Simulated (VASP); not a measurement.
# Ti9Cl in VASP: notebook

Runs on Ti9Cl. Level: PBE. Tasks: single point.

Program: VASP 6.6.1. These are calculated values, not measurements. Logs are shortened: lines on timing, memory, paths and dates and some standing lists are left out, and cuts for length are marked.

## (1) The cell of the first run

The cell holds a slab with vacuum, 10 atoms: a = 2.832 Å, b = 7.932 Å, c = 19.927 Å, α = 90.00°, β = 90.00°, γ = 90.00°.

## (2) Single point, PBE

The input, INCAR:

```
SYSTEM = Ti9Cl
PREC = Accurate
ENCUT = 400
EDIFF = 1E-6
ISMEAR = 0
SIGMA = 0.1
LREAL = .FALSE.
LASPH = .TRUE.
NELM = 120
ALGO = Normal
ISIF = 2
LWAVE = .FALSE.
LCHARG = .FALSE.
LDIPOL = .TRUE.
IDIPOL = 3
DIPOL = 0.5 0.5 0.332
GGA = PE
NBANDS = 68
GGA_COMPAT = .FALSE.
NELMDL = -8
```

The input, KPOINTS:

```
regular mesh
0
G
  9 4 1
  0 0 0
```

The input, POSCAR:

```
Ti9Cl
1.0
    2.8319727881      0.0000000000      0.0000000000
    0.0000000000      7.9316622551      0.0000000000
    0.0000000000      0.0000000000     19.9268841162
Ti Cl
9 1
Direct
    0.0000000000      0.5000000000      0.2007338416
    0.5000000000      0.1666666667      0.2007338416
    0.5000000000      0.8333333333      0.2007338416
    0.0000000000      0.0000000000      0.3122110455
    0.5000000000      0.6684928875      0.3108725352
    0.5000000000      0.3315071125      0.3108725352
    0.0000000000      0.5000000000      0.4177589340
    0.5000000000      0.1666364294      0.4228902054
    0.5000000000      0.8333635706      0.4228902054
    0.5000000000      0.3333030960      0.5162018698
```

Potentials or basis: VASP PAW PBE potentials, release 64 (Ti_sv, Cl).

Run with:

```console
$ cat potpaw_PBE.64/Ti_sv/POTCAR potpaw_PBE.64/Cl/POTCAR > POTCAR
$ mpirun -np 1 vasp_std > vasp.out
```

OUTCAR:

```text
SYSTEM = Ti9Cl
   PREC = Accurate
   ENCUT = 400
   EDIFF = 1E-6
   ISMEAR = 0
   LREAL = .FALSE.
   LASPH = .TRUE.
   NELM = 120
   ISIF = 2
   GGA = PE
   NELMDL = -8

 ion  position               nearest neighbor table
   1  0.000  0.500  0.201-
   2  0.500  0.167  0.201-   6 2.55   3 2.64
   3  0.500  0.833  0.201-   5 2.55   2 2.64
   4  0.000  0.000  0.312-
   5  0.500  0.668  0.311-   3 2.55   9 2.59   6 2.67   7 2.89   7 2.89
   6  0.500  0.332  0.311-   2 2.55   8 2.59   5 2.67   7 2.89   7 2.89
   7  0.000  0.500  0.418-  10 2.76  10 2.76   5 2.89   5 2.89   6 2.89   6 2.89
   8  0.500  0.167  0.423-  10 2.28   6 2.59   9 2.64
   9  0.500  0.833  0.423-   5 2.59   8 2.64
  10  0.500  0.333  0.516-   8 2.28   7 2.76   7 2.76

  LATTYP: Found a simple orthorhombic cell.
 ALAT       =     2.8319727881
 B/A-ratio  =     2.8007551091
 C/A-ratio  =     7.0363967479

  Lattice vectors:

 A1 = (   2.8319727881,   0.0000000000,   0.0000000000)
 A2 = (   0.0000000000,   7.9316622551,   0.0000000000)
 A3 = (   0.0000000000,   0.0000000000,  19.9268841162)

Analysis of symmetry for initial positions (statically):
=====================================================================
 Subroutine PRICEL returns:
 Original cell was already a primitive cell.

 Routine SETGRP: Setting up the symmetry group for a
 simple orthorhombic supercell.

 Subroutine GETGRP returns: Found  2 space group operations
 (whereof  2 operations were pure point group operations)
 out of a pool of  8 trial point group operations.

The static configuration has the point symmetry C_1h.

Analysis of symmetry for dynamics (positions and initial velocities):
=====================================================================
 Subroutine PRICEL returns:
 Original cell was already a primitive cell.

 Routine SETGRP: Setting up the symmetry group for a
 simple orthorhombic supercell.

 Subroutine GETGRP returns: Found  2 space group operations
 (whereof  2 operations were pure point group operations)
 out of a pool of  8 trial point group operations.

The dynamic configuration has the point symmetry C_1h.

 Subroutine INISYM returns: Found  2 space group operations
 (whereof  2 operations are pure point group operations),
 and found     1 'primitive' translations

----------------------------------------------------------------------------------------

                                     Primitive cell

  volume of cell :     447.6027

  direct lattice vectors                    reciprocal lattice vectors
     2.831972788  0.000000000  0.000000000     0.353110738  0.000000000  0.000000000
     0.000000000  7.931662255  0.000000000     0.000000000  0.126076977  0.000000000
     0.000000000  0.000000000 19.926884116     0.000000000  0.000000000  0.050183460

  length of vectors
     2.831972788  7.931662255 19.926884116     0.353110738  0.126076977  0.050183460

  position of ions in fractional coordinates (direct lattice)
     0.000000000  0.500000000  0.200733842
     0.500000000  0.166666667  0.200733842
     0.500000000  0.833333333  0.200733842
     0.000000000  0.000000000  0.312211045
     0.500000000  0.668492888  0.310872535
     0.500000000  0.331507112  0.310872535
     0.000000000  0.500000000  0.417758934
     0.500000000  0.166636429  0.422890205
     0.500000000  0.833363571  0.422890205
     0.500000000  0.333303096  0.516201870

  ion indices of the primitive-cell ions
   primitive index   ion index
                 1           1
                 2           2
                 3           3
                 4           4
                 5           5
                 6           6
                 7           7
                 8           8
                 9           9
                10          10

----------------------------------------------------------------------------------------

 KPOINTS: regular mesh

Automatic generation of k-mesh.
 Grid dimensions read from file:
 generate k-points for:    9    4    1

 Generating k-lattice:

  Cartesian coordinates                     Fractional coordinates (reciprocal lattice)
     0.039234526  0.000000000  0.000000000     0.111111111  0.000000000  0.000000000
     0.000000000  0.031519244  0.000000000     0.000000000  0.250000000  0.000000000
     0.000000000  0.000000000  0.050183460     0.000000000  0.000000000  1.000000000

  Length of vectors
     0.039234526  0.031519244  0.050183460

  Shift w.r.t. Gamma in fractional coordinates (k-lattice)
     0.000000000  0.000000000  0.000000000

 Subroutine IBZKPT returns following result:
 ===========================================

 Found     15 irreducible k-points:

 Following reciprocal coordinates:
            Coordinates               Weight
  0.000000  0.000000  0.000000      1.000000
  0.111111  0.000000  0.000000      2.000000
  0.222222  0.000000  0.000000      2.000000
  0.333333  0.000000  0.000000      2.000000
  0.444444  0.000000  0.000000      2.000000
  0.000000  0.250000  0.000000      2.000000
  0.111111  0.250000  0.000000      4.000000
  0.222222  0.250000  0.000000      4.000000
  0.333333  0.250000  0.000000      4.000000
  0.444444  0.250000  0.000000      4.000000
  0.000000  0.500000  0.000000      1.000000
  0.111111  0.500000  0.000000      2.000000
  0.222222  0.500000  0.000000      2.000000
  0.333333  0.500000  0.000000      2.000000
  0.444444  0.500000  0.000000      2.000000
   k-points           NKPTS =     15   k-points in BZ     NKDIM =     15   number of bands    NBANDS=     68
   number of dos      NEDOS =    301   number of ions     NIONS =     10
   total plane-waves  NPLWV = 136080
   dimension x,y,z NGX =    18 NGY =   54 NGZ =  140
   dimension x,y,z NGXF=    36 NGYF=  108 NGZF=  280
   ions per type =               9   1
   NGX,Y,Z   is equivalent  to a cutoff of  10.57, 11.32, 11.68 a.u.
   NGXF,Y,Z  is equivalent  to a cutoff of  21.13, 22.64, 23.36 a.u.
 SYSTEM =  Ti9Cl
   PREC   = accura    normal or accurate (medium, high low for compatibility)
   ISTART =      0    job   : 0-new  1-cont  2-samecut
   ICHARG =      2    charge: 1-file 2-atom 10-const
   ISPIN  =      1    spin polarized calculation?
   LNONCOLLINEAR =      F non collinear calculations
   LSORBIT =      F    spin-orbit coupling
   LASPH  =      T    aspherical Exc in radial PAW
   ENCUT  =  400.0 eV  29.40 Ry    5.42 a.u.   4.62 12.93 32.50*2*pi/ulx,y,z
   NELM   =    120;   NELMIN=  2; NELMDL= -8     # of ELM steps
   EDIFF  = 0.1E-05   stopping-criterion for ELM
   LREAL  =      F    real-space projection
   EDIFFG = 0.1E-04   stopping-criterion for IOM
   NSW    =      0    number of steps for IOM
   IBRION =     -1    ionic relax: 0-MD 1-quasi-New 2-CG
   NFREE  =      0    steps in history (QN), initial steepest desc. (CG)
   ISIF   =      2    stress and relaxation
   ISYM   =      2    0-nonsym 1-usesym 2-fastsym
   POTIM  = 0.5000    time-step for ionic-motion
   TEBEG  =    0.0;   TEEND  =   0.0 temperature during run
   PSTRESS=    0.0 pullay stress
   NELECT =     115.0000    total number of electrons
   NUPDOWN=      -1.0000    fix difference up-down
   EMIN   =  10.00;   EMAX   =-10.00  energy-range for DOS
   EFERMI =   0.00;   METHOD = LEGACY
   ISMEAR =     0;   SIGMA  =   0.10  broadening in eV -4-tet -1-fermi 0-gaus
   EFERMI_NEDOS =   21; number of points for ismear=-14 and -15
   IALGO  =     38    algorithm
   IMIX   =      4    mixing-type and parameters
     AMIX     =   0.40;   BMIX     =  1.00
     AMIX_MAG =   1.60;   BMIX_MAG =  1.00
  volume/ion in A,a.u.               =      44.76       302.06
  Fermi-wavevector in a.u.,A,eV,Ry     =   1.040742  1.966718 14.737077  1.083145
  Thomas-Fermi vector in A             =   2.175332
   LORBIT       =      0    0 simple, 1 ext, 2 COOP (PROOUT), +10 PAW based schemes
   GGA     = PE    functional components
   LHFCALC =     F    Hartree Fock is set to
   AEXX    =    0.0000 exact exchange contribution
   IVDW    =     0    specifies the selected vdW correction
   LEPSILON=     F    determine dielectric tensor
   LRPA    =     F    only Hartree local field effects (RPA)
 non-spin polarized calculation
 Gauss-broadening in eV      SIGMA  =   0.10
  energy-cutoff  :      400.00
  volume of cell :      447.60
 maximum number of plane-waves:      8178
   NGX =  9   NGY = 25   NGZ = 65

 dipolmoment           0.000000      0.000000     -0.001045 electrons x Angstroem

 number of electron     115.0000116 magnetization

 dipolmoment           0.000000      0.000000      0.000356 electrons x Angstroem

 Free energy of the ion-electron system (eV)
  ---------------------------------------------------
  ext. energy  EPLUGINS =         0.00000000
  ---------------------------------------------------
  free energy    TOTEN  =       -69.17568736 eV

  energy without entropy =      -69.09264281  energy(sigma->0) =      -69.13416509

 E-fermi :   0.5901     XC(G=0):  -5.2782

 val. band max:        0.5888368758   @ k =   0.4444   0.2500   0.0000
 cond. band min:       0.5927400717   @ k =   0.3333   0.2500   0.0000
 fundamental gap:      0.0039031959
 Fermi energy:         0.5901499281

 k-point     1 :       0.0000    0.0000    0.0000
  band No.  band energies     occupation
      1     -56.4846      2.00000
      2     -56.4156      2.00000
      3     -56.1480      2.00000
      4     -56.1093      2.00000
      5     -56.0844      2.00000
      6     -56.0485      2.00000
[... 60 lines left out ...]
     67       1.7862      0.00000
     68       1.8105      0.00000
[... 992 lines left out ...]
     67       1.8262      0.00000
     68       1.8899      0.00000

------------------------ aborting loop because EDIFF is reached ----------------------------------------

 vacuum level on the upper side and lower side of the slab       (xc-potential included)        -0.134        -0.146

  FORCE on cell =-STRESS in cart. coord.  units (eV):
  Direction    XX          YY          ZZ          XY          YZ          ZX
  --------------------------------------------------------------------------------------
  -------------------------------------------------------------------------------------
  Total       -1.1053934     -0.3821916     -0.5575441      0.0000000      2.2313714      0.0000000
  in kB       -3.9567151     -1.3680406     -1.9957087      0.0000000      7.9871117      0.0000000
  external PRESSURE =      -2.4401548 kB  Pullay stress =       0.0000000 kB

 VOLUME and BASIS-vectors are now :
 -----------------------------------------------------------------------------
  energy-cutoff  :      400.00
  volume of cell :      447.60
      direct lattice vectors                 reciprocal lattice vectors
     2.831972788  0.000000000  0.000000000     0.353110738  0.000000000  0.000000000
     0.000000000  7.931662255  0.000000000     0.000000000  0.126076977  0.000000000
     0.000000000  0.000000000 19.926884116     0.000000000  0.000000000  0.050183460

 POSITION                                       TOTAL-FORCE (eV/Angst)
 -----------------------------------------------------------------------------------
      0.00000      3.96583      4.00000         0.000000      0.018406      0.196813
      1.41599      1.32194      4.00000         0.000000     -0.044995     -0.059654
      1.41599      6.60972      4.00000         0.000000     -0.035881     -0.143624
      0.00000      0.00000      6.22139         0.000000     -0.069369     -0.211103
      1.41599      5.30226      6.19472         0.000000     -0.067220      0.008654
      1.41599      2.62940      6.19472         0.000000      0.091797      0.012620
      0.00000      3.96583      8.32463         0.000000      0.168169      0.944755
      1.41599      1.32170      8.42688         0.000000     -0.743972     -0.699919
      1.41599      6.60996      8.42688         0.000000     -0.326938     -0.059402
      1.41599      2.64365     10.28629         0.000000      1.010002      0.010861
 -----------------------------------------------------------------------------------
    total drift:                                0.000000     -0.000064      0.000726

  FREE ENERGIE OF THE ION-ELECTRON SYSTEM (eV)
  ---------------------------------------------------
  free  energy   TOTEN  =       -69.1756873585 eV

  energy  without entropy=      -69.0926428122  energy(sigma->0) =      -69.13416509

 vacuum level on the upper side and lower side of the slab         4.852         4.824
```

It took 14 min on 1 thread of Oxide Virtual Turin-like, shared host; peak memory 0.46 GiB.

What came out:

| Item | Value |
| --- | --- |
| Free energy | -69.1757 eV |
| Largest force | 1.021 eV/Å |
| Band gap on the k mesh | zero (an odd number of electrons rules out a gap without spin polarisation) |

Forces on the atoms (eV/Å):
```
Ti   0.000  0.018  0.197
Ti   0.000 -0.045 -0.060
Ti   0.000 -0.036 -0.144
Ti   0.000 -0.069 -0.211
Ti   0.000 -0.067  0.009
Ti   0.000  0.092  0.013
Ti   0.000  0.168  0.945
Ti   0.000 -0.744 -0.700
Ti   0.000 -0.327 -0.059
Cl   0.000  1.010  0.011
```

## (3) Single point, PBE

The input, INCAR:

```
PREC = Accurate
ENCUT = 400
EDIFF = 1E-6
ISMEAR = 0
SIGMA = 0.1
LREAL = False
LASPH = True
NELM = 120
ALGO = Normal
ISIF = 2
LWAVE = False
LCHARG = False
LDIPOL = True
IDIPOL = 3
DIPOL = 0.5 0.5 0.332
GGA = PE
NBANDS = 68
GGA_COMPAT = False
NELMDL = -8
```

The input, KPOINTS:

```
regular mesh
0
Gamma
  9 4 1
```

POSCAR: that of step 2 with these lines changed.

```diff
@@ -17,2 +17,2 @@
     0.5000000000      0.8333635706      0.4228902054
-    0.5000000000      0.3333030960      0.5162018698
+    1.0000000000      0.1666364294      0.5198004561
```

Potentials or basis: VASP PAW PBE potentials, release 64 (Ti_sv, Cl).

Run with:

```console
$ cat potpaw_PBE.64/Ti_sv/POTCAR potpaw_PBE.64/Cl/POTCAR > POTCAR
$ mpirun -np 1 vasp_std > vasp.out
```

Wall time 17 min (1 thread of Oxide Virtual Turin-like, shared host); peak memory 0.44 GiB.

It converged, with:

* Free energy: -69.1302 eV
* Largest force: 0.696 eV/Å
* Band gap on the k mesh: zero (an odd number of electrons rules out a gap without spin polarisation)

Forces on the atoms (eV/Å):
```
Ti   0.000 -0.055  0.246
Ti   0.000  0.014 -0.071
Ti   0.000  0.027 -0.090
Ti   0.000 -0.121 -0.234
Ti   0.000 -0.106 -0.173
Ti   0.000  0.184 -0.204
Ti   0.000  0.345 -0.174
Ti   0.000  0.023  0.696
Ti   0.000 -0.460  0.006
Cl   0.000  0.149 -0.003
```

Levels at points of the mesh, in eV from the Fermi level:
| k point | band 54 | band 55 | band 56 | band 57 | band 58 | band 59 | band 60 | band 61 |
| --- | --- | --- | --- | --- | --- | --- | --- | --- |
| (0.00, 0.00, 0.00) | -0.41 | -0.39 | -0.29 | -0.24 | -0.11 | -0.10 | 0.06 | 0.23 |
| (0.00, 0.50, 0.00) | -0.51 | -0.36 | -0.32 | -0.14 | 0.06 | 0.17 | 0.25 | 0.29 |

The gap in the log of VASP goes by the Fermi energy; the results here count the filled bands.